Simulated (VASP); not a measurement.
# ZrPbO3 (P4/mmm) in VASP: further runs, part 2 of 2

VASP 6.6.1. The steps go on from the part before.

## Step 3: Single point, r2SCAN (strain -0.015 along x and y, +0.000 along z)

File POSCAR:

```
ZrPbO3
1.0
    4.1457990050      0.0000000000      0.0000000000
    0.0000000000      4.1457990050      0.0000000000
    0.0000000000      0.0000000000      4.2089330000
Zr Pb O
1 1 3
Direct
    0.0000000000      0.0000000000      0.0000000000
    0.5000000000      0.5000000000      0.5000000000
    0.5000000000      0.0000000000      0.0000000000
    0.0000000000      0.0000000000      0.5000000000
    0.0000000000      0.5000000000      0.0000000000
```

File INCAR.step1:

```
ALGO     = Normal         # electronic algorithm
EDIFF    = 1E-4           # SCF threshold, eV
ENCUT    = 520            # plane-wave cutoff, eV
GGA      = PE             # functional
ISMEAR   = 0              # smearing method
LASPH    = T              # aspherical terms in the spheres
LCHARG   = F              # write CHGCAR
LREAL    = F              # projectors in reciprocal space
LWAVE    = T              # write WAVECAR
NBANDS   = 30             # bands
NELM     = 100            # most SCF steps
PREC     = Accurate       # precision mode
SIGMA    = 0.05           # smearing width, eV
```

File INCAR.step2:

```
ALGO     = Normal         # electronic algorithm
EDIFF    = 1E-6           # SCF threshold, eV
ENCUT    = 520            # plane-wave cutoff, eV
ISIF     = 2              # what is computed and relaxed
ISMEAR   = 0              # smearing method
ISTART   = 1            
LASPH    = T              # aspherical terms in the spheres
LCHARG   = F              # write CHGCAR
LMIXTAU  = T            
LREAL    = F              # projectors in reciprocal space
LWAVE    = F              # write WAVECAR
METAGGA  = R2SCAN         # meta-GGA
NBANDS   = 30             # bands
NELM     = 100            # most SCF steps
PREC     = Accurate       # precision mode
SIGMA    = 0.05           # smearing width, eV
```

File KPOINTS:

```
k-points
0
Gamma
  6 6 6
```

Potentials or basis: VASP PAW PBE potentials, release 64 (Zr_sv, Pb_d, O).

Run with:

```bash
$ cat potpaw_PBE.64/Zr_sv/POTCAR potpaw_PBE.64/Pb_d/POTCAR potpaw_PBE.64/O/POTCAR > POTCAR
$ cp INCAR.step1 INCAR
$ mpirun -np 1 vasp_std > vasp.out
$ cp INCAR.step2 INCAR
$ mpirun -np 1 vasp_std > vasp.out
```

OUTCAR:

```text
EDIFF = 1E-6
   ENCUT = 520
   ISIF = 2
   ISMEAR = 0
   ISTART = 1
   LASPH = T
   LREAL = F
   METAGGA = R2SCAN
   NELM = 100
   PREC = Accurate

 ion  position               nearest neighbor table
   1  0.000  0.000  0.000-   3 2.07   5 2.07   5 2.07   3 2.07   4 2.10   4 2.10   2 3.61   2 3.61
                             2 3.61   2 3.61   2 3.61   2 3.61   2 3.61   2 3.61
   2  0.500  0.500  0.500-   4 2.93   4 2.93   4 2.93   4 2.93   5 2.95   3 2.95   3 2.95   3 2.95
                             5 2.95   5 2.95   5 2.95   3 2.95   1 3.61   1 3.61   1 3.61   1 3.61
   3  0.500  0.000  0.000-   1 2.07   1 2.07   2 2.95   2 2.95   2 2.95   2 2.95
   4  0.000  0.000  0.500-   1 2.10   1 2.10   2 2.93   2 2.93   2 2.93   2 2.93
   5  0.000  0.500  0.000-   1 2.07   1 2.07   2 2.95   2 2.95   2 2.95   2 2.95

  LATTYP: Found a simple tetragonal cell.
 ALAT       =     4.1457990050
 C/A-ratio  =     1.0152284264

  Lattice vectors:

 A1 = (   4.1457990050,   0.0000000000,   0.0000000000)
 A2 = (   0.0000000000,   4.1457990050,   0.0000000000)
 A3 = (   0.0000000000,   0.0000000000,   4.2089330000)

Analysis of symmetry for initial positions (statically):
=====================================================================
 Subroutine PRICEL returns:
 Original cell was already a primitive cell.

 Routine SETGRP: Setting up the symmetry group for a
 simple tetragonal supercell.

 Subroutine GETGRP returns: Found 16 space group operations
 (whereof 16 operations were pure point group operations)
 out of a pool of 16 trial point group operations.

The static configuration has the point symmetry D_4h.

Analysis of symmetry for dynamics (positions and initial velocities):
=====================================================================
 Subroutine PRICEL returns:
 Original cell was already a primitive cell.

 Routine SETGRP: Setting up the symmetry group for a
 simple tetragonal supercell.

 Subroutine GETGRP returns: Found 16 space group operations
 (whereof 16 operations were pure point group operations)
 out of a pool of 16 trial point group operations.

The dynamic configuration has the point symmetry D_4h.

 Subroutine INISYM returns: Found 16 space group operations
 (whereof 16 operations are pure point group operations),
 and found     1 'primitive' translations

----------------------------------------------------------------------------------------

                                     Primitive cell

  volume of cell :      72.3417

  direct lattice vectors                    reciprocal lattice vectors
     4.145799005  0.000000000  0.000000000     0.241208027  0.000000000  0.000000000
     0.000000000  4.145799005  0.000000000     0.000000000  0.241208027  0.000000000
     0.000000000  0.000000000  4.208933000     0.000000000  0.000000000  0.237589907

  length of vectors
     4.145799005  4.145799005  4.208933000     0.241208027  0.241208027  0.237589907

  position of ions in fractional coordinates (direct lattice)
     0.000000000  0.000000000  0.000000000
     0.500000000  0.500000000  0.500000000
     0.500000000  0.000000000  0.000000000
     0.000000000  0.000000000  0.500000000
     0.000000000  0.500000000  0.000000000

  ion indices of the primitive-cell ions
[... 25 lines left out ...]
  Shift w.r.t. Gamma in fractional coordinates (k-lattice)
     0.000000000  0.000000000  0.000000000

 Subroutine IBZKPT returns following result:
 ===========================================

 Found     40 irreducible k-points:

 Following reciprocal coordinates:
            Coordinates               Weight
  0.000000  0.000000  0.000000      1.000000
  0.166667  0.000000  0.000000      4.000000
  0.333333  0.000000  0.000000      4.000000
  0.500000  0.000000  0.000000      2.000000
  0.166667  0.166667  0.000000      4.000000
  0.333333  0.166667  0.000000      8.000000
[... 16 lines left out ...]
  0.333333  0.000000  0.333333      8.000000
  0.500000  0.000000  0.333333      4.000000
 [... further k-points ...]
   k-points           NKPTS =     40   k-points in BZ     NKDIM =     40   number of bands    NBANDS=     30
   number of dos      NEDOS =    301   number of ions     NIONS =      5
   total plane-waves  NPLWV =  32768
   dimension x,y,z NGX =    32 NGY =   32 NGZ =   32
   dimension x,y,z NGXF=    64 NGYF=   64 NGZF=   64
   ions per type =               1   1   3
   NGX,Y,Z   is equivalent  to a cutoff of  12.83, 12.83, 12.64 a.u.
   NGXF,Y,Z  is equivalent  to a cutoff of  25.66, 25.66, 25.28 a.u.
 SYSTEM =  unknown system
   PREC   = accura    normal or accurate (medium, high low for compatibility)
   ISTART =      1    job   : 0-new  1-cont  2-samecut
   ICHARG =      0    charge: 1-file 2-atom 10-const
   ISPIN  =      1    spin polarized calculation?
   LNONCOLLINEAR =      F non collinear calculations
   LSORBIT =      F    spin-orbit coupling
   LASPH  =      T    aspherical Exc in radial PAW
   ENCUT  =  520.0 eV  38.22 Ry    6.18 a.u.   7.71  7.71  7.83*2*pi/ulx,y,z
   NELM   =    100;   NELMIN=  2; NELMDL=  0     # of ELM steps
   EDIFF  = 0.1E-05   stopping-criterion for ELM
   LREAL  =      F    real-space projection
   EDIFFG = 0.1E-04   stopping-criterion for IOM
   NSW    =      0    number of steps for IOM
   IBRION =     -1    ionic relax: 0-MD 1-quasi-New 2-CG
   NFREE  =      0    steps in history (QN), initial steepest desc. (CG)
   ISIF   =      2    stress and relaxation
   ISYM   =      2    0-nonsym 1-usesym 2-fastsym
   POTIM  = 0.5000    time-step for ionic-motion
   TEBEG  =    0.0;   TEEND  =   0.0 temperature during run
   PSTRESS=    0.0 pullay stress
   NELECT =      44.0000    total number of electrons
   NUPDOWN=      -1.0000    fix difference up-down
   EMIN   =  10.00;   EMAX   =-10.00  energy-range for DOS
   EFERMI =   0.00;   METHOD = LEGACY
   ISMEAR =     0;   SIGMA  =   0.05  broadening in eV -4-tet -1-fermi 0-gaus
   EFERMI_NEDOS =   21; number of points for ismear=-14 and -15
   IALGO  =     38    algorithm
   IMIX   =      4    mixing-type and parameters
     AMIX     =   0.40;   BMIX     =  1.00
     AMIX_MAG =   1.60;   BMIX_MAG =  1.00
  volume/ion in A,a.u.               =      14.47        97.64
  Fermi-wavevector in a.u.,A,eV,Ry     =   1.387063  2.621169 26.176849  1.923944
  Thomas-Fermi vector in A             =   2.511320
   LORBIT       =      0    0 simple, 1 ext, 2 COOP (PROOUT), +10 PAW based schemes
   METAGGA = R2SCAN    functional components
   LHFCALC =     F    Hartree Fock is set to
   AEXX    =    0.0000 exact exchange contribution
   IVDW    =     0    specifies the selected vdW correction
   LEPSILON=     F    determine dielectric tensor
   LRPA    =     F    only Hartree local field effects (RPA)
 non-spin polarized calculation
 Gauss-broadening in eV      SIGMA  =   0.05
  energy-cutoff  :      520.00
  volume of cell :       72.34
 maximum number of plane-waves:      1972
 NGX is ok and might be reduce to    32
   NGX = 15   NGY = 15   NGZ = 15

 number of electron      44.0000003 magnetization

 Free energy of the ion-electron system (eV)
  ---------------------------------------------------
  ext. energy  EPLUGINS =         0.00000000
  ---------------------------------------------------
  free energy    TOTEN  =      -110.35353300 eV

  energy without entropy =     -110.35353300  energy(sigma->0) =     -110.35353300

 E-fermi :   5.4390     XC(G=0): -11.5517

 val. band max:        5.1073430341   @ k =   0.5000   0.5000   0.0000
 cond. band min:       7.8786398902   @ k =   0.5000   0.0000   0.0000
 fundamental gap:      2.7712968561
 Fermi energy:         5.4390218632

 k-point     1 :       0.0000    0.0000    0.0000
  band No.  band energies     occupation
      1     -43.3925      2.00000
      2     -20.8503      2.00000
      3     -20.8503      2.00000
      4     -20.8285      2.00000
      5     -12.6390      2.00000
      6     -12.2435      2.00000
[... 781 lines left out ...]
     29      14.2058      0.00000
     30      17.2496      0.00000

 [... further k-points ...]
[... 5 lines left out ...]
  --------------------------------------------------------------------------------------
  -------------------------------------------------------------------------------------
  Total        0.2470100      0.2470100     -1.2746832      0.0000000      0.0000000      0.0000000
  in kB        5.4706201      5.4706201    -28.2308751      0.0000000      0.0000000      0.0000000
  external PRESSURE =      -5.7632116 kB  Pullay stress =       0.0000000 kB

 VOLUME and BASIS-vectors are now :
 -----------------------------------------------------------------------------
  energy-cutoff  :      520.00
  volume of cell :       72.34
      direct lattice vectors                 reciprocal lattice vectors
     4.145799005  0.000000000  0.000000000     0.241208027  0.000000000  0.000000000
     0.000000000  4.145799005  0.000000000     0.000000000  0.241208027  0.000000000
     0.000000000  0.000000000  4.208933000     0.000000000  0.000000000  0.237589907

 POSITION                                       TOTAL-FORCE (eV/Angst)
 -----------------------------------------------------------------------------------
      0.00000      0.00000      0.00000         0.000000      0.000000      0.000000
      2.07290      2.07290      2.10447         0.000000      0.000000      0.000000
      2.07290      0.00000      0.00000         0.000000      0.000000      0.000000
      0.00000      0.00000      2.10447         0.000000      0.000000      0.000000
      0.00000      2.07290      0.00000         0.000000      0.000000      0.000000
 -----------------------------------------------------------------------------------
    total drift:                                0.000000      0.000000     -0.000000

  FREE ENERGIE OF THE ION-ELECTRON SYSTEM (eV)
  ---------------------------------------------------
  free  energy   TOTEN  =      -110.3535330041 eV

  energy  without entropy=     -110.3535330041  energy(sigma->0) =     -110.35353300
```

Wall time 7.1 min (1 thread of Intel Xeon 8259CL, shared host); peak memory 0.24 GiB.

Results:

- Free energy: -110.3535 eV
- Pressure: -0.6 GPa
- Band gap on the k mesh: 2.77 eV (least direct gap 2.83 eV)

Caveat: the cell differs from its parent crystal (strain -0.015 along x and y, +0.000 along z); the PAW data sets were made with another functional, which shifts forces and pressure a little; spin-orbit coupling is left out, which moves the levels of the heavy elements.
